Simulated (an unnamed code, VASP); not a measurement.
# Cross-check of VGe3 between VASP and the unnamed code

Aim: how closely do two programs agree when they are given the same cell, functional and k mesh?

Main program and level: unnamed code; plane waves, with VASP 6.6.1 beside it; single point at PBE and single point at r2SCAN with rVV10.

The database entry behind the starting cell is an old determination (1944), so it need not match the best structure at ambient conditions.

### Step 1. Set-up

The structure is cubic, space group Pm-3n (No. 223). Conventional cell: a = 4.768 Å, b = 4.768 Å, c = 4.768 Å, α = 90.00°, β = 90.00°, γ = 90.00°. Nearest to Ge lie 2 Ge at 2.38 Å and 4 V at 2.67 Å. Nearest to V lie 12 Ge at 2.67 Å. Farther neighbours are not listed.

### Step 2. The unnamed code: single point, PBE

The unnamed code runs on its default PAW (the set named soft_2) files.

A single point gives forces, pressure and levels at one fixed geometry, so differences don't come from the geometry; what else differs is listed under the comparison.

input.yaml

```yaml
crystal:
  lattice:
    - [4.768, 0.0, 0.0]
    - [0.0, 4.768, 0.0]
    - [0.0, 0.0, 4.768]
  atoms:
    - { symbol: Ge, position: [0.0, 0.5, 0.25] }
    - { symbol: Ge, position: [0.0, 0.5, 0.75] }
    - { symbol: Ge, position: [0.5, 0.25, 0.0] }
    - { symbol: Ge, position: [0.75, 0.0, 0.5] }
    - { symbol: Ge, position: [0.5, 0.75, 0.0] }
    - { symbol: Ge, position: [0.25, 0.0, 0.5] }
    - { symbol: V, position: [0.5, 0.5, 0.5], spin: 2.0 }
    - { symbol: V, position: [0.0, 0.0, 0.0], spin: 2.0 }
hamiltonian:
  xc: pbe
  pseudopotentials: { kind: paw }
magnetization:
  spin_polarized: true
kpoints:
  mp_grid: { grid: [6, 6, 6] }
scf:
  occupations: { method: fermi_dirac, width: 0.05 }
  n_extra_bands: 10
output:
  forces: true
  stress: true
  eigenvalues: true
```

Launch:

```console
dft run input.yaml --threads 4 --pin off --max-ram 9216MiB --backend cpu --events-out ev --progress --plain --runs-dir out
```

Numbers of over 12 decimals in the logs are rounded to 6 here.

The log of the run:

```text
Warning: the band count 65 (scf.n_extra_bands) hosts the net moment |M| = 4.0000 μB (N_el = 110) but caps the reachable moment at 2·n_bands − N_el = 20.0000 μB, below the 69 bands that the automatic rule leaves for it — a moment growing past the seed, or the majority channel's smearing tail, pins there with fewer empty majority states than that count leaves; raise or omit scf.n_extra_bands unless the cap is intended
scf.n_extra_bands = 10 over 55 filled bands (N_el = 110.0): the run solves 65 bands
Engine: dft, x86_64-unknown-linux-gnu
Pseudopotentials: kind: paw
Pseudopotential: Ge, paw, valence charge 14, recommended cutoff 420 eV (normal), Ge.paw
Pseudopotential: V, paw, valence charge 13, recommended cutoff 420 eV (normal), V.paw
Functional definition: PBE
  parameter kappa = 0.804
  parameter beta = 0.066725
  exchange = pbe_x(kappa = kappa, mu = beta*pi^2/3)
  correlation = pbe_c(beta = beta)
Crystal: 8 atoms, lattice volume = 108.395 Å³
Basis set: ecut = 420 eV, 2103 PW (Γ), exchange–correlation on 64×64×64 points (8 copies of the dense FFT grid, shifted against one another)
Bands: 65, of which v1, the nominal top of the filled ones, is band 55 counted from 1 (54 counted from 0)
Symmetry: 48 space group operations
Space group: Pm-3n (ITA 223), of the structure as read, at distance tolerance 4.8e-5 Å
Magnetic group: BNS 223.104 (UNI 1606), of the structure as read, at distance tolerance 4.8e-5 Å
k-points: 20 of 216
Non-local potential: Ge, projectors of the file, l = 0: 2, l = 1: 2, l = 2: 3, l = 3: 1
Non-local potential: V, projectors of the file, l = 0: 3, l = 1: 2, l = 2: 3, l = 3: 1
PAW form: soft (Blöchl's): semilocal exchange-correlation on the pseudo side does not see the compensation charge
PAW one-centre angular grid: Ge, 590 points (default); XC on 64 Gauss nodes
PAW one-centre angular grid: V, 590 points (default); XC on 64 Gauss nodes
Initial density: superposition of atomic densities (chi_scale 0.1, normalization cell)
Starting moments: Σ|m| = 4 μB on 2 of 8 sites
Initial wavefunctions: pseudopotential atomic-orbital guess
Functional: x = pbe(κ = 0.804, μ = 0.219515), c = pbe(β = 0.066725)
iter 1 solved again at ethr=1.06e-3 eV; its pass at ethr=3.10e-3 eV (dr2=1.17e0 eV) is discarded
SCF iter   1: F=—  HF=-31590.671452 eV  |F-HF|=—  |Δ(HF+E_count)|=         —  Δρ=4.70e-2 (↑4.70e-2 ↓2.79e-2)  dr2=1.17e0  dr2_m=1.14e0  M=2.279 μB ∫|m|=2.484 μB  β_m=0.30  ethr=1.06e-3  ⟨swp⟩=1.0  Hψ=11458  notcnv=0
Mixer restart at iter 1: flushing history
preconditioner: auto → Kerker (q_TF=auto, 2.735 Å⁻¹)  [metal: Δε(μ)=0.016 eV  Ē_g=19.651 eV  σ=0.050 eV  W_gap=0.08  n_scr=32 (ndim 8)  ℏωp=34.6 eV  f_vac=0.000  D(μ)=4.85/eV (n_scr^D=32)]
spin=Collinear: Kerker preconditioning applied to the charge; magnetization (m = ρ↑ − ρ↓) channel mixes plain (no charge-response kernel on spin).
SCF iter   2: F=—  HF=-31590.156477 eV  |F-HF|=—  |Δ(HF+E_count)|=   5.15e-1  Δρ=2.38e-2 (↑2.38e-2 ↓2.20e-2)  dr2=6.28e-1  dr2_m=3.66e-1  M=2.503 μB ∫|m|=2.771 μB  β_m=0.48  ethr=1.06e-3  ⟨swp⟩=2.0  Hψ=3208  notcnv=0
SCF iter   3: F=—  HF=-31591.026153 eV  |F-HF|=—  |Δ(HF+E_count)|=   8.70e-1  Δρ=1.33e-2 (↑8.70e-3 ↓1.33e-2)  dr2=6.75e-1  dr2_m=3.70e-2  M=2.572 μB ∫|m|=2.924 μB  β_m=0.74  ethr=5.71e-4  ⟨swp⟩=2.1  Hψ=3362  notcnv=0  defer=8
SCF iter   4: F=—  HF=-31591.201168 eV  |F-HF|=—  |Δ(HF+E_count)|=   1.75e-1  Δρ=4.77e-3 (↑4.77e-3 ↓3.69e-3)  dr2=4.95e-2  dr2_m=5.23e-4  M=2.495 μB ∫|m|=2.830 μB  β_m=0.79  ethr=5.71e-4  ⟨swp⟩=3.0  Hψ=4479  notcnv=0  defer=63
SCF iter   5: F=—  HF=-31591.279379 eV  |F-HF|=—  |Δ(HF+E_count)|=   7.82e-2  Δρ=2.24e-3 (↑2.24e-3 ↓1.75e-3)  dr2=1.32e-2  dr2_m=9.80e-5  M=2.560 μB ∫|m|=2.877 μB  β_m=0.89  ethr=4.50e-5  ⟨swp⟩=2.0  Hψ=5187  notcnv=0  defer=69
SCF iter   6: F=—  HF=-31591.290061 eV  |F-HF|=—  |Δ(HF+E_count)|=   1.07e-2  Δρ=1.05e-3 (↑1.05e-3 ↓8.61e-4)  dr2=4.27e-3  dr2_m=1.82e-5  M=2.593 μB ∫|m|=2.900 μB  β_m=0.78  ethr=1.20e-5  ⟨swp⟩=2.0  Hψ=5036  notcnv=0  defer=69
SCF iter   7: F=—  HF=-31591.290353 eV  |F-HF|=—  |Δ(HF+E_count)|=   2.92e-4  Δρ=1.22e-4 (↑1.13e-4 ↓1.22e-4)  dr2=4.60e-5  dr2_m=1.30e-6  M=2.601 μB ∫|m|=2.909 μB  β_m=0.89  ethr=3.88e-6  ⟨swp⟩=2.0  Hψ=4665  notcnv=0  defer=69
SCF iter   8: F=—  HF=-31591.290361 eV  |F-HF|=—  |Δ(HF+E_count)|=   7.84e-6  Δρ=4.18e-5 (↑2.54e-5 ↓4.18e-5)  dr2=6.34e-6  dr2_m=2.79e-7  M=2.601 μB ∫|m|=2.908 μB  β_m=0.94  ethr=4.18e-8  ⟨swp⟩=2.0  Hψ=4839  notcnv=0  defer=69
SCF iter   9: F=—  HF=-31591.290364 eV  |F-HF|=—  |Δ(HF+E_count)|=   3.27e-6  Δρ=4.30e-6 (↑4.30e-6 ↓4.11e-6)  dr2=5.98e-8  dr2_m=1.40e-9  M=2.602 μB ∫|m|=2.908 μB  β_m=0.97  ethr=5.77e-9  ⟨swp⟩=2.0  Hψ=3318  notcnv=0  defer=69
SCF iter  10: F=—  HF=-31591.290364 eV  |F-HF|=—  |Δ(HF+E_count)|=   6.27e-8  Δρ=3.85e-6 (↑3.85e-6 ↓2.69e-6)  dr2=6.47e-8  dr2_m=4.13e-10  M=2.602 μB ∫|m|=2.908 μB  β_m=0.97  ethr=5.43e-11  ⟨swp⟩=2.0  Hψ=4729  notcnv=0  defer=69
SCF iter  11: F=-31591.290364 eV  HF=-31591.290364 eV  |F-HF|=1.14e-8  |Δ(HF+E_count)|=   9.24e-9  Δρ=1.62e-6 (↑1.62e-6 ↓1.32e-6)  dr2=1.15e-8  dr2_m=3.17e-11  M=2.602 μB ∫|m|=2.908 μB  ethr=5.43e-11  ⟨swp⟩=5.7  Hψ=9188  notcnv=0
SCF 1 converged in 11 iterations: F = -31591.290364 eV  dr2 = 1.15e-8
  greatest PAW one-centre occupation: 0.999 electrons in one spin orbital (limit 2), on the V atom at site 7 (counted from 0), in its partial waves of l = 0
SCF converged after 11 iterations
Magnetization: 2.6017 μB (56.3008 up, 53.6992 down)
Absolute magnetization: 2.9008 μB (∫|ρ↑−ρ↓|, with the PAW one-centre terms)
Spin contamination: 0.0901 ħ² per cell (⟨S²⟩ above its minimum at these occupations)
Per-site moments (μB) at R_I (Å): [(-0.00708888, 0.983400), (-0.00708888, 0.983400), (-0.00708888, 0.983400), (-0.00708888, 0.983400), (-0.00708888, 0.983400), (-0.00708888, 0.983400), (1.115367, 1.099475), (1.115367, 1.099475)]
Free energy (F): -31591.290364 eV
Harris-Foulkes:  -31591.290364 eV  (|F-HF|=1.14e-8)
Internal energy: -31591.250570 eV  (E = F + TS)
E sigma→0 (E₀):  -31591.270467 eV
Entropy (-TS):   -0.039794 eV (-4.974 meV/atom)
Fermi energy:    16.880106 eV
--- Per-component energies (eV) ---
  E_band       = -521.597312
  E_kinetic    = 1371.439474
  E_local      = -12979.598801  (includes V_loc(G=0)·N_el)
  E_nonlocal   = 2425.673190
  E_hartree    = 5835.417858
  E_xc         = -729.197941
  E_vxc        = -738.459441  (∫ρ·V_xc dr)
  E_paw        = -14345.013601  (= ΣΔE_a)
  E_vpaw       = -2271.494145  (= ΣTr[D̂ρ^β])
  E_aug_tail   = 0.002677  (compensation charges beyond the density's cutoff)
  E_ewald      = -13169.973426
  E_smearing   = -0.039794  (= −TS)
  E_closure    = 0.000000  (closes the sum)
  Σ components = -31591.290364   (vs F -31591.290364, Δ=0.00e0)
--- Forces (eV/Å), atoms counted from 1 ---
  atom   1  Ge     0.00000000     0.00000000     0.00000000
  atom   2  Ge     0.00000000     0.00000000     0.00000000
  atom   3  Ge     0.00000000    -0.00000000     0.00000000
  atom   4  Ge     0.00000000    -0.00000000     0.00000000
  atom   5  Ge    -0.00000000     0.00000000     0.00000000
  atom   6  Ge     0.00000000     0.00000000    -0.00000000
  atom   7  V      0.00000000    -0.00000000     0.00000000
  atom   8  V     -0.00000000     0.00000000     0.00000000
  max |Σ_I F_I| component: 5.78e-17 eV/Å
--- Stress (GPa, compression-positive) ---
       28.791590      -0.000000       0.000000
        0.000000      28.791590      -0.000000
        0.000000       0.000000      28.791590
  P = ⅓ Tr σ = 28.7916 GPa (287.916 kbar)
--- Band table (eV; the first three rows and the last of 40) ---
  k-point 0 ↑: bands = [... 51 lower, 14.4218, 14.4218, 15.8939, 15.8939, 15.8939, 17.6504, 17.6504, 17.6504, ... 6 higher]
  k-point 1 ↑: bands = [... 51 lower, 15.4512, 15.7091, 15.7129, 15.9890, 15.9890, 16.2885, 17.4653, 17.4653, ... 6 higher]
  k-point 2 ↑: bands = [... 51 lower, 15.2347, 16.1613, 16.1613, 16.7396, 16.7396, 17.2195, 17.2195, 17.3743, ... 6 higher]
  k-point 19 ↓: bands = [... 51 lower, 16.9757, 16.9757, 16.9757, 16.9757, 16.9757, 19.0432, 19.0432, 19.0432, ... 6 higher]
```

Elapsed: 4 s, on 4 threads of Intel Xeon Gold 6455B (Sapphire Rapids), shared host; peak memory 0.71 GiB; 14 s of CPU time.

The run ends at a pressure of 28.79 GPa.

### Step 3. VASP: single point, PBE

The same cell, functional, mesh and smearing now go to VASP, with its own data sets and cutoff.

Lines of VASP's logs that name or quote its potential files are left out.

INCAR

```
SYSTEM = VGe3
PREC = Accurate
ENCUT = 410
EDIFF = 1E-06
NELM = 100
ISMEAR = -1
SIGMA = 0.05
LREAL = .FALSE.
ALGO = Normal
GGA = PE
NBANDS = 72
ISPIN = 2
MAGMOM = 0 0 0 0 0 0 2 2
LMAXMIX = 4
LORBIT = 11
LWAVE = .FALSE.
LCHARG = .TRUE.
ISIF = 2
LELF = .TRUE.
LVHAR = .TRUE.
```

POSCAR

```
VGe3
1.0
    4.7680000000      0.0000000000      0.0000000000
    0.0000000000      4.7680000000      0.0000000000
    0.0000000000      0.0000000000      4.7680000000
Ge V
6 2
Direct
    0.0000000000      0.5000000000      0.2500000000
    0.0000000000      0.5000000000      0.7500000000
    0.5000000000      0.2500000000      0.0000000000
    0.7500000000      0.0000000000      0.5000000000
    0.5000000000      0.7500000000      0.0000000000
    0.2500000000      0.0000000000      0.5000000000
    0.5000000000      0.5000000000      0.5000000000
    0.0000000000      0.0000000000      0.0000000000
```

KPOINTS

```
Automatic mesh
0
Gamma
6 6 6
0 0 0
```

The projector-augmented-wave data sets are Ge_d and V_sv (PBE family, release 64).

Launch:

```console
mpirun -np 4 vasp_std
```

The log of the run:

```text
[banner, memory and clock lines left out]
running    4 mpi-ranks, on    1 nodes
 distrk:  each k-point on    4 cores,    1 groups
 distr:  one band on    1 cores,    4 groups

 POSCAR found type information on POSCAR GeV
 POSCAR found :  2 types and       8 ions
 LDA part: xc-table for (Slater+PW92), standard interpolation
 POSCAR, INCAR and KPOINTS ok, starting setup
 FFT: planning ... GRIDC
 FFT: planning ... GRID_SOFT
 FFT: planning ... GRID
 WAVECAR not read
 entering main loop
       N       E                     dE             d eps       ncg     rms          rms(c)
DAV:   1     0.134677555359E+04    0.13468E+04   -0.39019E+04  7464   0.385E+03
DAV:   2     0.215305070295E+03   -0.11315E+04   -0.10753E+04  5848   0.999E+02
DAV:   3    -0.245433338562E+02   -0.23985E+03   -0.23019E+03  5880   0.258E+02
DAV:   4    -0.441434172701E+02   -0.19600E+02   -0.19064E+02  6856   0.797E+01
DAV:   5    -0.446849114433E+02   -0.54149E+00   -0.53989E+00  6400   0.161E+01    0.293E+01
DAV:   6    -0.487696692082E+02   -0.40848E+01   -0.28792E+01  6112   0.266E+01    0.254E+01
DAV:   7    -0.421327070191E+02    0.66370E+01   -0.25974E+01  6088   0.285E+01    0.119E+01
DAV:   8    -0.415824601799E+02    0.55025E+00   -0.19007E+00  6032   0.570E+00    0.483E+00
DAV:   9    -0.415950507783E+02   -0.12591E-01   -0.14395E-01  6472   0.153E+00    0.213E+00
DAV:  10    -0.416107754794E+02   -0.15725E-01   -0.29698E-02  6296   0.717E-01    0.705E-01
DAV:  11    -0.416140863311E+02   -0.33109E-02   -0.74466E-03  6480   0.507E-01    0.150E-01
DAV:  12    -0.416142298830E+02   -0.14355E-03   -0.82325E-04  6336   0.147E-01    0.676E-02
DAV:  13    -0.416142750021E+02   -0.45119E-04   -0.71997E-05  6336   0.426E-02    0.340E-02
DAV:  14    -0.416142840909E+02   -0.90889E-05   -0.65592E-06  5728   0.139E-02    0.143E-02
DAV:  15    -0.416142854002E+02   -0.13092E-05   -0.22842E-06  4912   0.102E-02    0.454E-03
DAV:  16    -0.416142853081E+02    0.92085E-07   -0.31917E-07  3208   0.309E-03
   1 F= -.41614285E+02 E0= -.41593806E+02  d E =-.409579E-01  mag=     2.5786
```

Hardware: 4 MPI ranks of AMD EPYC 7R43 (Zen 3), shared host.

Parts of OUTCAR (step 3):

```text
ion  position               nearest neighbor table
   1  0.000  0.500  0.250-   2 2.38   2 2.38   8 2.67   7 2.67   8 2.67   7 2.67   4 2.92   5 2.92
                             4 2.92   6 2.92   6 2.92   3 2.92   5 2.92   3 2.92
   2  0.000  0.500  0.750-   1 2.38   1 2.38   8 2.67   7 2.67   8 2.67   7 2.67   4 2.92   5 2.92
                             4 2.92   6 2.92   6 2.92   3 2.92   5 2.92   3 2.92
   3  0.500  0.250  0.000-   5 2.38   5 2.38   8 2.67   7 2.67   7 2.67   8 2.67   4 2.92   4 2.92
                             6 2.92   1 2.92   6 2.92   1 2.92   2 2.92   2 2.92
   4  0.750  0.000  0.500-   6 2.38   6 2.38   8 2.67   8 2.67   7 2.67   7 2.67   3 2.92   3 2.92
                             5 2.92   5 2.92   1 2.92   2 2.92   1 2.92   2 2.92
   5  0.500  0.750  0.000-   3 2.38   3 2.38   8 2.67   7 2.67   7 2.67   8 2.67   1 2.92   4 2.92
                             6 2.92   4 2.92   6 2.92   1 2.92   2 2.92   2 2.92
   6  0.250  0.000  0.500-   4 2.38   4 2.38   8 2.67   8 2.67   7 2.67   7 2.67   3 2.92   3 2.92
                             5 2.92   1 2.92   1 2.92   2 2.92   5 2.92   2 2.92
   7  0.500  0.500  0.500-   1 2.67   2 2.67   3 2.67   4 2.67   5 2.67   6 2.67   3 2.67   5 2.67
                             4 2.67   6 2.67   1 2.67   2 2.67
   8  0.000  0.000  0.000-   1 2.67   2 2.67   3 2.67   4 2.67   5 2.67   6 2.67   4 2.67   6 2.67
                             1 2.67   2 2.67   3 2.67   5 2.67

  LATTYP: Found a simple cubic cell.
 ALAT       =     4.7680000000

 Subroutine GETGRP returns: Found 48 space group operations
 (whereof 24 operations were pure point group operations)

The static configuration has the point symmetry T_h .
 The point group associated with its full space group is O_h .

 Found     20 irreducible k-points:

   k-points           NKPTS =     20   k-points in BZ     NKDIM =     20   number of bands    NBANDS=     72

   dimension x,y,z NGX =    32 NGY =   32 NGZ =   32
   dimension x,y,z NGXF=    64 NGYF=   64 NGZF=   64

   ENCUT  =  410.0 eV  30.13 Ry    5.49 a.u.   7.87  7.87  7.87*2*pi/ulx,y,z

   NELECT =     110.0000    total number of electrons

 k-points in reciprocal lattice and weights: Automatic mesh
   0.00000000  0.00000000  0.00000000       0.005
   0.16666667  0.00000000  0.00000000       0.028
   0.33333333  0.00000000  0.00000000       0.028
   0.50000000  0.00000000  0.00000000       0.014
   0.16666667  0.16666667  0.00000000       0.056
   0.33333333  0.16666667  0.00000000       0.111
   0.50000000  0.16666667  0.00000000       0.056
   0.33333333  0.33333333  0.00000000       0.056
   0.50000000  0.33333333  0.00000000       0.056
[...]
0.50000000  0.50000000  0.33333333       0.028
   0.50000000  0.50000000  0.50000000       0.005

 average (electrostatic) potential at core
       1 -68.8338       2 -68.8338       3 -68.8338       4 -68.8338       5 -68.8338
       6 -68.8338       7 -69.4758       8 -69.4758

 E-fermi :  10.6950

 spin component 1
 k-point     1 :       0.0000    0.0000    0.0000
  band No.  band energies     occupation
    ...
     52       8.2355      1.00000
     53       8.2355      1.00000
     54       9.7279      1.00000
     55       9.7279      1.00000
     56       9.7279      1.00000
     57      11.4716      0.00000
     58      11.4716      0.00000
     59      11.4716      0.00000
     60      12.1502      0.00000
     61      12.1502      0.00000
    ...

 k-point     2 :       0.1667    0.0000    0.0000
  band No.  band energies     occupation
    ...
     53       9.5203      1.00000
     54       9.5461      1.00000
     55       9.8225      1.00000
     56       9.8225      1.00000
     57      10.0969      0.99999
     58      11.2894      0.00001
     59      11.2894      0.00001
     60      12.0862      0.00000
     61      12.1200      0.00000
     62      12.3470      0.00000
    ...

 k-point     3 :       0.3333    0.0000    0.0000
  band No.  band energies     occupation
    ...
     52       9.0656      1.00000
     53       9.9922      1.00000
     54       9.9922      1.00000
     55      10.5589      0.93836
     56      10.5589      0.93836
     57      11.0508      0.00081
     58      11.0508      0.00081
     59      11.1717      0.00007
     60      12.0274      0.00000
     61      12.2485      0.00000
    ...

 k-point     4 :       0.5000    0.0000    0.0000
  band No.  band energies     occupation
    ...
     52       8.4556      1.00000
     53      10.3288      0.99934
     54      10.3288      0.99934
     55      10.3751      0.99834
     56      10.3751      0.99834
     57      11.8363      0.00000
     58      11.8363      0.00000
     59      11.8839      0.00000
     60      11.8839      0.00000
     61      12.9036      0.00000
    ...

 k-point     5 :       0.1667    0.1667    0.0000
  band No.  band energies     occupation
    ...
     53       9.8555      1.00000
     54       9.8737      1.00000
     55       9.9774      1.00000
     56       9.9794      1.00000
     57      10.1924      0.99996
     58      10.7221      0.36787
     59      11.1301      0.00017
     60      12.0579      0.00000
     61      12.0841      0.00000
     62      12.6547      0.00000
    ...

 k-point     6 :       0.3333    0.1667    0.0000
  band No.  band energies     occupation
    ...
     51       8.6249      1.00000
     52       8.8225      1.00000
     53       9.6838      1.00000
     54      10.0373      1.00000
     55      10.0818      1.00000
     56      10.7169      0.39237
     57      10.8227      0.07215
     58      11.1873      0.00005
     59      11.6542      0.00000
     60      12.0700      0.00000
    ...

  Total       19.0437841     19.0437841     19.0437841      0.0000000      0.0000000      0.0000000
  in kB      281.4848934    281.4848934    281.4848934      0.0000000      0.0000000      0.0000000
  external PRESSURE =     281.4848934 kB  Pullay stress =       0.0000000 kB

  energy-cutoff  :      410.00
  volume of cell :      108.39
      direct lattice vectors                 reciprocal lattice vectors
     4.768000000  0.000000000  0.000000000     0.209731544  0.000000000  0.000000000
     0.000000000  4.768000000  0.000000000     0.000000000  0.209731544  0.000000000
     0.000000000  0.000000000  4.768000000     0.000000000  0.000000000  0.209731544

 POSITION                                       TOTAL-FORCE (eV/Angst)
 -----------------------------------------------------------------------------------
      0.00000      2.38400      1.19200         0.000000      0.000000      0.000000
      0.00000      2.38400      3.57600        -0.000000      0.000000     -0.000000
      2.38400      1.19200      0.00000         0.000000     -0.000000      0.000000
      3.57600      0.00000      2.38400        -0.000000      0.000000     -0.000000
      2.38400      3.57600      0.00000        -0.000000      0.000000      0.000000
      1.19200      0.00000      2.38400         0.000000     -0.000000     -0.000000
      2.38400      2.38400      2.38400        -0.000000     -0.000000      0.000000
      0.00000      0.00000      0.00000        -0.000000     -0.000000      0.000000
 -----------------------------------------------------------------------------------
    total drift:                                0.000000     -0.000000      0.000000

  FREE ENERGIE OF THE ION-ELECTRON SYSTEM (eV)
  ---------------------------------------------------
  free  energy   TOTEN  =       -41.6142853081 eV

  energy  without entropy=      -41.5733273850  energy(sigma->0) =      -41.59380635

 total charge
# of ion       s       p       d       tot
------------------------------------------
    1        1.175   1.255  10.115  12.546
    2        1.175   1.255  10.115  12.546
    3        1.175   1.255  10.115  12.546
    4        1.175   1.255  10.115  12.546
    5        1.175   1.255  10.115  12.546
    6        1.175   1.255  10.115  12.546
    7        2.238   6.192   3.259  11.689
    8        2.238   6.192   3.259  11.689
--------------------------------------------------
tot         11.530  19.915  67.209  98.653

 magnetization (x)
# of ion       s       p       d       tot
------------------------------------------
    1       -0.012  -0.002   0.007  -0.007
    2       -0.012  -0.002   0.007  -0.007
    3       -0.012  -0.002   0.007  -0.007
    4       -0.012  -0.002   0.007  -0.007
    5       -0.012  -0.002   0.007  -0.007
    6       -0.012  -0.002   0.007  -0.007
    7        0.017   0.022   1.112   1.151
    8        0.017   0.022   1.112   1.151
--------------------------------------------------
tot         -0.040   0.030   2.268   2.258

[... 6 further parts left out ...]
```

The magnetic state follows from one typed start and may not be the lowest. With spin, VASP writes an ELF for each channel. LASPH is off, so gradient terms of the non-spherical density inside the spheres are left out; for open d or f shells this can shift gaps and moments. At this level the cell is under a pressure of 28.1 GPa, so at these settings it is away from equilibrium.

[end of part 1 of 2]

[Lines on the potential files, build, host, timing and source positions are cut from VASP's logs without a mark.]

[Logs are printed without paths, hosts, clocks, repeated set-up lines and the standing remarks that a program may print on its own settings, such as how far it seeks lower states.]

[Hosts, paths, dates, database ids (printed as entryN), source tags and the programs' standing remarks are cut or masked in the printed files.]
